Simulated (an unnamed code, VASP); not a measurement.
## AlAs in two plane-wave programs

Aim: how closely do two programs agree when they are given the same cell, functional and k mesh? The cell is taken from a series of runs on this material, whose earlier steps may have relaxed, scaled, displaced or heated it; both programs get it as it stands.

Program: the unnamed code. Level of theory: plane waves, with VASP 6.6.1 beside it; LDA. Results are calculated unless marked as measured.

### 1. Set-up

Symmetry: F-43m, No. 216, cubic system. Conventional cell: a = 5.572 Å, b = 5.572 Å, c = 5.572 Å, α = 90.00°, β = 90.00°, γ = 90.00°. Nearest to Al lie 4 As at 2.41 Å. Nearest to As lie 4 Al at 2.41 Å. Farther neighbours are not listed.

### 2. VASP: zone-centre phonons, LDA

Second derivatives magnify differences that forces hide, and they need a tight electronic threshold.

Lines of VASP's logs that name or quote its potential files are left out.

Input file INCAR:

```
SYSTEM = AlAs
PREC = Accurate
ENCUT = 500
EDIFF = 1E-08
NELM = 120
ISMEAR = 0
SIGMA = 0.01
LREAL = .FALSE.
ALGO = Normal
GGA = PW92
NBANDS = 10
LORBIT = 11
LWAVE = .FALSE.
LCHARG = .FALSE.
ISIF = 2
IBRION = 8
LEPSILON = .TRUE.
LASPH = .TRUE.
GGA_COMPAT = .FALSE.
EFERMI = MIDGAP
KPAR = 2
```

Input file POSCAR:

```
AlAs
1.0
    0.0000000000      2.7861128135      2.7861128135
    2.7861128135      0.0000000000      2.7861128135
    2.7861128135      2.7861128135      0.0000000000
Al As
1 1
Direct
    0.0000000000      0.0000000000      0.0000000000
    0.2500000000      0.2500000000      0.2500000000
```

Input file KPOINTS:

```
Automatic mesh
0
Gamma
8 8 8
0 0 0
```

Potentials, in the order of the species: Al and As (LDA family, release 64).

Started as:

```sh
$ mpirun -np 2 vasp_std
```

Numbers of over 12 decimals in the logs are rounded to 6 here.

What it wrote:

```text
[banner, memory and clock lines left out]
running    2 mpi-ranks, on    1 nodes
 distrk:  each k-point on    1 cores,    2 groups
 distr:  one band on    1 cores,    1 groups

 POSCAR found type information on POSCAR AlAs
 POSCAR found :  2 types and       2 ions
|                                                                             |
|               ----> ADVICE to this user running VASP <----                  |
|                                                                             |
|     You enforced a specific xc type in the INCAR file but a different       |
|     [... a line on the potential file left out ...]
|     I HOPE YOU KNOW WHAT YOU ARE DOING!                                     |
|                                                                             |

 LDA part: xc-table for (Slater(with rela. corr.)+PW92), standard interpolation
 POSCAR, INCAR and KPOINTS ok, starting setup
 FFT: planning ... GRIDC
 FFT: planning ... GRID_SOFT
 FFT: planning ... GRID
 WAVECAR not read
 entering main loop
       N       E                     dE             d eps       ncg     rms          rms(c)
DAV:   1     0.129395159341E+02    0.12940E+02   -0.29964E+03   580   0.583E+02
DAV:   2    -0.100038612953E+02   -0.22943E+02   -0.22017E+02   812   0.922E+01
DAV:   3    -0.108261771580E+02   -0.82232E+00   -0.82116E+00   706   0.179E+01
DAV:   4    -0.108312647232E+02   -0.50876E-02   -0.50871E-02   688   0.171E+00
DAV:   5    -0.108313237964E+02   -0.59073E-04   -0.59073E-04   712   0.173E-01    0.352E+00
DAV:   6    -0.105615424978E+02    0.26978E+00   -0.42512E-01   634   0.256E+00    0.199E+00
DAV:   7    -0.104990773896E+02    0.62465E-01   -0.20573E-01   708   0.187E+00    0.677E-01
DAV:   8    -0.104956474655E+02    0.34299E-02   -0.13726E-02   628   0.589E-01    0.884E-02
DAV:   9    -0.104956149270E+02    0.32538E-04   -0.69336E-04   654   0.147E-01    0.392E-02
DAV:  10    -0.104956240383E+02   -0.91113E-05   -0.36046E-05   650   0.324E-02    0.120E-02
DAV:  11    -0.104956252914E+02   -0.12531E-05   -0.24038E-06   728   0.937E-03    0.688E-03
DAV:  12    -0.104956249306E+02    0.36083E-06   -0.15481E-06   624   0.509E-03    0.127E-03
DAV:  13    -0.104956249339E+02   -0.32851E-08   -0.41475E-08   672   0.138E-03
   1 F= -.10495625E+02 E0= -.10495625E+02  d E =0.000000E+00
 Linear response reoptimize wavefunctions to high precision
DAV:   1    -0.104956249327E+02    0.11812E-08   -0.39735E-09   648   0.303E-04
DAV:   2    -0.104956249328E+02   -0.40188E-10   -0.64536E-11   332   0.598E-05
 Linear response G [H, r] |phi>, progress :
  Direction:   1
       N       E                     dE             d eps       ncg     rms
RMM:   1    -0.469911785347E+02   -0.46991E+02    0.10429E+01  1461   0.445E+01
RMM:   2    -0.366750910451E+02    0.10316E+02   -0.36933E+00   953   0.116E+01
RMM:   3    -0.366748054565E+02    0.28559E-03   -0.48315E-02   964   0.154E+00
RMM:   4    -0.366762045501E+02   -0.13991E-02    0.49478E-04  1029   0.233E-01
RMM:   5    -0.366763620710E+02   -0.15752E-03    0.10352E-04  1006   0.388E-02
RMM:   6    -0.366763750406E+02   -0.12970E-04    0.12271E-05  1047   0.752E-03
RMM:   7    -0.366763762738E+02   -0.12332E-05    0.16522E-06  1043   0.155E-03
RMM:   8    -0.366763764777E+02   -0.20395E-06    0.35139E-07  1043   0.443E-04
RMM:   9    -0.366763765064E+02   -0.28642E-07   -0.58335E-06   859   0.219E-04
RMM:  10    -0.366763764677E+02    0.38678E-07   -0.72075E-06   712   0.183E-04
RMM:  11    -0.366763764482E+02    0.19496E-07   -0.23653E-05   633   0.179E-04
RMM:  12    -0.366763764825E+02   -0.34342E-07   -0.13600E-05   556   0.180E-04
RMM:  13    -0.366763764664E+02    0.16166E-07   -0.37409E-06   480   0.179E-04
 Linear response G [H, r] |phi>, progress :
  Direction:   2
       N       E                     dE             d eps       ncg     rms
RMM:   1    -0.473739552322E+02   -0.47374E+02   -0.27341E+01  1449   0.431E+01
RMM:   2    -0.379034762058E+02    0.94705E+01   -0.29817E+00   955   0.108E+01
RMM:   3    -0.379166610175E+02   -0.13185E-01   -0.36926E-02   973   0.141E+00
RMM:   4    -0.379179806533E+02   -0.13196E-02    0.61210E-04  1028   0.216E-01
RMM:   5    -0.379181344637E+02   -0.15381E-03    0.10656E-04  1013   0.364E-02
RMM:   6    -0.379181472792E+02   -0.12816E-04    0.12587E-05  1050   0.711E-03
RMM:   7    -0.379181483591E+02   -0.10798E-05    0.33106E-06  1039   0.156E-03
RMM:   8    -0.379181483345E+02    0.24610E-07    0.55448E-06  1044   0.519E-04
RMM:   9    -0.379181487229E+02   -0.38847E-06    0.70631E-06   839   0.310E-04
RMM:  10    -0.379181487223E+02    0.61254E-09    0.14406E-05   685   0.279E-04
RMM:  11    -0.379181487198E+02    0.25045E-08    0.48355E-06   622   0.275E-04
RMM:  12    -0.379181487180E+02    0.18147E-08    0.63958E-06   550   0.272E-04
RMM:  13    -0.379181487192E+02   -0.11982E-08    0.63522E-06   452   0.272E-04
[...]
RMM:   6    -0.229560126155E+02   -0.37196E-06   -0.16579E-06  1034   0.727E-03
RMM:   7    -0.229560126404E+02   -0.24953E-07    0.44071E-07  1034   0.162E-03
RMM:   8    -0.229560126332E+02    0.72612E-08   -0.24745E-06  1003   0.553E-04
RMM:   9    -0.229560124106E+02    0.22260E-06    0.34537E-06   848   0.326E-04
RMM:  10    -0.229560124432E+02   -0.32607E-07    0.17251E-05   722   0.288E-04
[...]
RMM:   3    -0.108271281447E+01    0.52059E-01   -0.34282E-02  3089   0.814E-01    0.794E-01
RMM:   4    -0.111126345059E+01   -0.28551E-01   -0.33506E-02  3071   0.843E-01    0.143E-01
RMM:   5    -0.112293655488E+01   -0.11673E-01   -0.95999E-04  3146   0.186E-01    0.183E-02
RMM:   6    -0.112340853068E+01   -0.47198E-03   -0.22528E-05  3235   0.286E-02    0.106E-02
RMM:   7    -0.112375136819E+01   -0.34284E-03   -0.13772E-06  3223   0.787E-03    0.755E-04
RMM:   8    -0.112374998459E+01    0.13836E-05    0.87143E-08  3379   0.934E-04    0.395E-04
RMM:   9    -0.112375129448E+01   -0.13099E-05    0.39285E-08  3280   0.302E-04    0.306E-05
RMM:  10    -0.112375205293E+01   -0.75845E-06    0.38820E-08  2475   0.571E-05    0.110E-05
RMM:  11    -0.112375177538E+01    0.27755E-06    0.32328E-07  1865   0.519E-05    0.225E-06
 change of polarisation eV/A/(eV/A) component  1 :     2.094     0.700     0.361
 dielectric tensor                  component  1 :     9.759     2.929     1.509
 Linear response to external field, progress :
  Direction:   2
       N       E                     dE             d eps       ncg     rms          rms(c)
RMM:   1    -0.110989933910E+01   -0.11099E+01   -0.47866E+00  4277   0.314E+00
RMM:   2    -0.113476978287E+01   -0.24870E-01   -0.13017E-02  3082   0.573E-01    0.145E+00
RMM:   3    -0.108271113634E+01    0.52059E-01   -0.34299E-02  3091   0.814E-01    0.794E-01
RMM:   4    -0.111126068355E+01   -0.28550E-01   -0.33505E-02  3074   0.843E-01    0.143E-01
RMM:   5    -0.112293715458E+01   -0.11676E-01   -0.95994E-04  3148   0.186E-01    0.183E-02
RMM:   6    -0.112340816182E+01   -0.47101E-03   -0.22572E-05  3236   0.286E-02    0.106E-02
RMM:   7    -0.112375121162E+01   -0.34305E-03   -0.15077E-06  3226   0.787E-03    0.756E-04
RMM:   8    -0.112374985743E+01    0.13542E-05   -0.20476E-08  3384   0.937E-04    0.395E-04
RMM:   9    -0.112375114780E+01   -0.12904E-05   -0.77618E-08  3274   0.303E-04    0.309E-05
RMM:  10    -0.112375191840E+01   -0.77059E-06   -0.11769E-07  2474   0.584E-05    0.110E-05
RMM:  11    -0.112375162957E+01    0.28883E-06    0.19291E-07  1865   0.527E-05    0.229E-06
 change of polarisation eV/A/(eV/A) component  2 :     0.673     2.094     0.348
 dielectric tensor                  component  2 :     2.817     9.759     1.456
 Linear response to external field, progress :
  Direction:   3
       N       E                     dE             d eps       ncg     rms          rms(c)
RMM:   1    -0.111069395422E+01   -0.11107E+01   -0.47945E+00  4273   0.314E+00
RMM:   2    -0.113477165099E+01   -0.24078E-01   -0.12963E-02  3081   0.573E-01    0.145E+00
RMM:   3    -0.108271357490E+01    0.52058E-01   -0.34235E-02  3090   0.814E-01    0.794E-01
RMM:   4    -0.111126443271E+01   -0.28551E-01   -0.33468E-02  3073   0.843E-01    0.143E-01
RMM:   5    -0.112293541463E+01   -0.11671E-01   -0.95953E-04  3148   0.186E-01    0.183E-02
RMM:   6    -0.112340873269E+01   -0.47332E-03   -0.22531E-05  3237   0.286E-02    0.106E-02
RMM:   7    -0.112375125152E+01   -0.34252E-03   -0.13824E-06  3225   0.787E-03    0.755E-04
RMM:   8    -0.112374984314E+01    0.14084E-05    0.81464E-08  3393   0.932E-04    0.395E-04
RMM:   9    -0.112375117282E+01   -0.13297E-05   -0.64135E-10  3273   0.301E-04    0.309E-05
RMM:  10    -0.112375193779E+01   -0.76497E-06    0.33731E-08  2477   0.570E-05    0.110E-05
RMM:  11    -0.112375164979E+01    0.28801E-06    0.86701E-07  1850   0.518E-05    0.228E-06
 change of polarisation eV/A/(eV/A) component  3 :     0.536     0.525     2.094
 dielectric tensor                  component  3 :     2.241     2.197     9.759
 Linear response DOF=           2
 Linear response progress:
  Degree of freedom:   1/  2
       N       E                     dE             d eps       ncg     rms          rms(c)
RMM:   1    -0.704557389714E-02   -0.70456E-02    0.97107E-04  4381   0.544E-01
RMM:   2    -0.596887483373E-02    0.10767E-02   -0.34109E-04  2968   0.130E-01    0.510E-02
RMM:   3    -0.592796918057E-02    0.40906E-04   -0.27306E-05  3135   0.248E-02    0.308E-02
RMM:   4    -0.590617263512E-02    0.21797E-04   -0.45296E-06  3069   0.213E-02    0.248E-03
RMM:   5    -0.589897738620E-02    0.71952E-05   -0.36942E-08  3218   0.316E-03    0.648E-04
RMM:   6    -0.589636678479E-02    0.26106E-05    0.19227E-07  3229   0.833E-04    0.227E-04
RMM:   7    -0.589592122300E-02    0.44556E-06    0.29464E-07  3232   0.228E-04    0.447E-05
RMM:   8    -0.589591352722E-02    0.76958E-08   -0.14259E-07  3286   0.448E-05    0.171E-05
RMM:   9    -0.589592504929E-02   -0.11522E-07   -0.15650E-07  3369   0.188E-05    0.239E-06
RMM:  10    -0.589591931196E-02    0.57373E-08   -0.14018E-07  3262   0.777E-06    0.633E-07
RMM:  11    -0.589591892308E-02    0.38889E-09   -0.13477E-07  2563   0.586E-06    0.137E-07
RMM:  12    -0.589591916443E-02   -0.24136E-09   -0.15451E-07  1601   0.554E-06    0.421E-08
 first order change of Fermi-energy  -0.93928E+00
 force on displaced ion       1 direction 1 : -10.188  -0.000  -0.000
 Born effective charge ion    1 direction 1 :   2.086   0.000   0.000
 Linear response progress:
  Degree of freedom:   2/  2
       N       E                     dE             d eps       ncg     rms          rms(c)
RMM:   1    -0.460609630274E-01   -0.46061E-01    0.84907E-02  4256   0.118E+00
RMM:   2    -0.462163757734E-01   -0.15541E-03   -0.69359E-04  3019   0.199E-01    0.906E-02
RMM:   3    -0.463925396951E-01   -0.17616E-03   -0.39258E-05  3123   0.452E-02    0.511E-02
RMM:   4    -0.467891207716E-01   -0.39658E-03   -0.34494E-05  3076   0.403E-02    0.676E-03
RMM:   5    -0.467871268554E-01    0.19939E-05    0.38760E-06  3193   0.815E-03    0.229E-03
RMM:   6    -0.467829210767E-01    0.42058E-05    0.26367E-07  3295   0.114E-03    0.138E-03
RMM:   7    -0.467798820049E-01    0.30391E-05    0.26499E-07  3285   0.364E-04    0.213E-04
RMM:   8    -0.467796909277E-01    0.19108E-06    0.17863E-07  3355   0.865E-05    0.164E-05
RMM:   9    -0.467797190776E-01   -0.28150E-07    0.10331E-07  3377   0.297E-05    0.294E-06
RMM:  10    -0.467797239020E-01   -0.48244E-08    0.11702E-07  3432   0.165E-05    0.225E-06
RMM:  11    -0.467797267792E-01   -0.28772E-08    0.86773E-08  2950   0.143E-05    0.521E-07
 first order change of Fermi-energy   0.93960E+00
 force on displaced ion       2 direction 1 : -10.195  -0.000  -0.000
 Born effective charge ion    2 direction 1 :  -2.177   0.000   0.000
 Born effective charges drift removed
 Linear response finished
```

OUTCAR, selected parts (step 2):

```text
ion  position               nearest neighbor table
   1  0.000  0.000  0.000-   2 2.41   2 2.41   2 2.41   2 2.41
   2  0.250  0.250  0.250-   1 2.41   1 2.41   1 2.41   1 2.41

  LATTYP: Found a face centered cubic cell.
 ALAT       =     5.5722256270

 Subroutine GETGRP returns: Found 24 space group operations
 (whereof 24 operations were pure point group operations)

The static configuration has the point symmetry T_d .

 Found     29 irreducible k-points:

   k-points           NKPTS =     29   k-points in BZ     NKDIM =     29   number of bands    NBANDS=     10

   dimension x,y,z NGX =    30 NGY =   30 NGZ =   30
   dimension x,y,z NGXF=    60 NGYF=   60 NGZF=   60

   ENCUT  =  500.0 eV  36.75 Ry    6.06 a.u.   7.18  7.18  7.18*2*pi/ulx,y,z

   NELECT =       8.0000    total number of electrons

 k-points in reciprocal lattice and weights: Automatic mesh
   0.00000000  0.00000000  0.00000000       0.002
   0.12500000  0.00000000  0.00000000       0.016
   0.25000000  0.00000000  0.00000000       0.016
   0.37500000  0.00000000  0.00000000       0.016
   0.50000000  0.00000000  0.00000000       0.008
   0.12500000  0.12500000  0.00000000       0.012
   0.25000000  0.12500000  0.00000000       0.047
   0.37500000  0.12500000  0.00000000       0.047
   0.50000000  0.12500000  0.00000000       0.047
[...]
-0.37500000  0.50000000  0.12500000       0.023
  -0.25000000  0.50000000  0.25000000       0.012

 average (electrostatic) potential at core
       1 -73.9080       2 -52.5791

  Total        0.7610852      0.7610852      0.7610852      0.0000000     -0.0000000      0.0000000
  in kB       28.1914729     28.1914729     28.1914729      0.0000000     -0.0000000      0.0000000
  external PRESSURE =      28.1914729 kB  Pullay stress =       0.0000000 kB

  energy-cutoff  :      500.00
  volume of cell :       43.25
      direct lattice vectors                 reciprocal lattice vectors
     0.000000000  2.786112813  2.786112813    -0.179461505  0.179461505  0.179461505
     2.786112813  0.000000000  2.786112813     0.179461505 -0.179461505  0.179461505
     2.786112813  2.786112813  0.000000000     0.179461505  0.179461505 -0.179461505

 POSITION                                       TOTAL-FORCE (eV/Angst)
 -----------------------------------------------------------------------------------
      0.00000      0.00000      0.00000         0.000000      0.000000      0.000000
      1.39306      1.39306      1.39306        -0.000000     -0.000000     -0.000000
 -----------------------------------------------------------------------------------
    total drift:                                0.000000      0.000000      0.000000

 MACROSCOPIC STATIC DIELECTRIC TENSOR (including local field effects in DFT)
 ------------------------------------------------------
           9.759198    -0.000000    -0.000000
          -0.000000     9.759198     0.000000
          -0.000000     0.000000     9.759198
 ------------------------------------------------------

 PIEZOELECTRIC TENSOR (including local field effects)  for field in x, y, z        (C/m^2)
          XX          YY          ZZ          XY          YZ          ZX
  --------------------------------------------------------------------------------
  x     0.00000    -0.00000    -0.00000     0.00000    -0.65475     0.00000
  y    -0.00000     0.00000    -0.00000     0.00000     0.00000    -0.65475
  z    -0.00000    -0.00000     0.00000    -0.65475     0.00000     0.00000

 BORN EFFECTIVE CHARGES (including local field effects) (in |e|, cummulative output)
 ---------------------------------------------------------------------------------
 ion    1
    1     2.12950     0.00000     0.00000
    2     0.00000     2.12950    -0.00000
    3     0.00000    -0.00000     2.12950
 ion    2
    1    -2.12950    -0.00000    -0.00000
    2     0.00000    -2.12950     0.00000
    3    -0.00000     0.00000    -2.12950

 Eigenvectors and eigenvalues of the dynamical matrix
 ----------------------------------------------------

   1 f  =   11.204601 THz    70.400584 2PiTHz  373.745255 cm-1    46.338485 meV
             X         Y         Z           dx          dy          dz
      0.000000  0.000000  0.000000     0.000000   -0.000000   -0.857375
      1.393056  1.393056  1.393056     0.000000    0.000000    0.514692

   2 f  =   11.204601 THz    70.400584 2PiTHz  373.745255 cm-1    46.338485 meV
             X         Y         Z           dx          dy          dz
      0.000000  0.000000  0.000000    -0.000000   -0.857375    0.000000
      1.393056  1.393056  1.393056     0.000000    0.514692    0.000000

   3 f  =   11.204601 THz    70.400584 2PiTHz  373.745255 cm-1    46.338485 meV
             X         Y         Z           dx          dy          dz
      0.000000  0.000000  0.000000     0.857375   -0.000000    0.000000
      1.393056  1.393056  1.393056    -0.514692    0.000000    0.000000

   4 f/i=    0.001733 THz     0.010891 2PiTHz    0.057818 cm-1     0.007169 meV
             X         Y         Z           dx          dy          dz
      0.000000  0.000000  0.000000     0.024697    0.007164    0.514049
      1.393056  1.393056  1.393056     0.041141    0.011933    0.856304

   5 f/i=    0.001733 THz     0.010891 2PiTHz    0.057818 cm-1     0.007169 meV
             X         Y         Z           dx          dy          dz
      0.000000  0.000000  0.000000     0.227962    0.461128   -0.017379
      1.393056  1.393056  1.393056     0.379740    0.768148   -0.028949

   6 f/i=    0.001733 THz     0.010891 2PiTHz    0.057818 cm-1     0.007169 meV
             X         Y         Z           dx          dy          dz
      0.000000  0.000000  0.000000     0.460794   -0.228511   -0.018954
      1.393056  1.393056  1.393056     0.767592   -0.380655   -0.031574

 MACROSCOPIC STATIC DIELECTRIC TENSOR IONIC CONTRIBUTION
 ------------------------------------------------------
           1.861453     0.000000     0.000000
           0.000000     1.861453    -0.000000
           0.000000    -0.000000     1.861453
 ------------------------------------------------------

 ELASTIC MODULI CONTR FROM IONIC RELAXATION (kBar)
 Direction    XX          YY          ZZ          XY          YZ          ZX
 --------------------------------------------------------------------------------
 XX          -0.0000      0.0000      0.0000      0.0000     -0.0000     -0.0000
 YY           0.0000     -0.0000      0.0000      0.0000      0.0000      0.0000
 ZZ           0.0000      0.0000     -0.0000     -0.0000      0.0000     -0.0000
 XY           0.0000      0.0000     -0.0000   -311.2633      0.0000      0.0000
 YZ          -0.0000      0.0000      0.0000      0.0000   -311.2633      0.0000
 ZX          -0.0000      0.0000     -0.0000      0.0000      0.0000   -311.2633
 --------------------------------------------------------------------------------

 PIEZOELECTRIC TENSOR IONIC CONTR  for field in x, y, z        (C/m^2)
          XX          YY          ZZ          XY          YZ          ZX
  --------------------------------------------------------------------------------
  x     0.00000    -0.00000    -0.00000     0.00000     0.71625     0.00000
  y     0.00000    -0.00000     0.00000    -0.00000     0.00000     0.71625
  z    -0.00000    -0.00000     0.00000     0.71625     0.00000    -0.00000
```

The dielectric response converges more slowly with the mesh than energies do, so tensor and charges may still move on a finer one.

(Continued in part 2 of 2.)

[Lines on the potential files, build, host, timing and source positions are cut from VASP's logs without a mark.]

[Logs are printed without paths, hosts, clocks, repeated set-up lines and the standing remarks that a program may print on its own settings, such as how far it seeks lower states.]

[Hosts, paths, dates, database ids (printed as entryN), source tags and the programs' standing remarks are cut or masked in the printed files.]

[VASP runs that did not converge can be left out without a line of their own.]
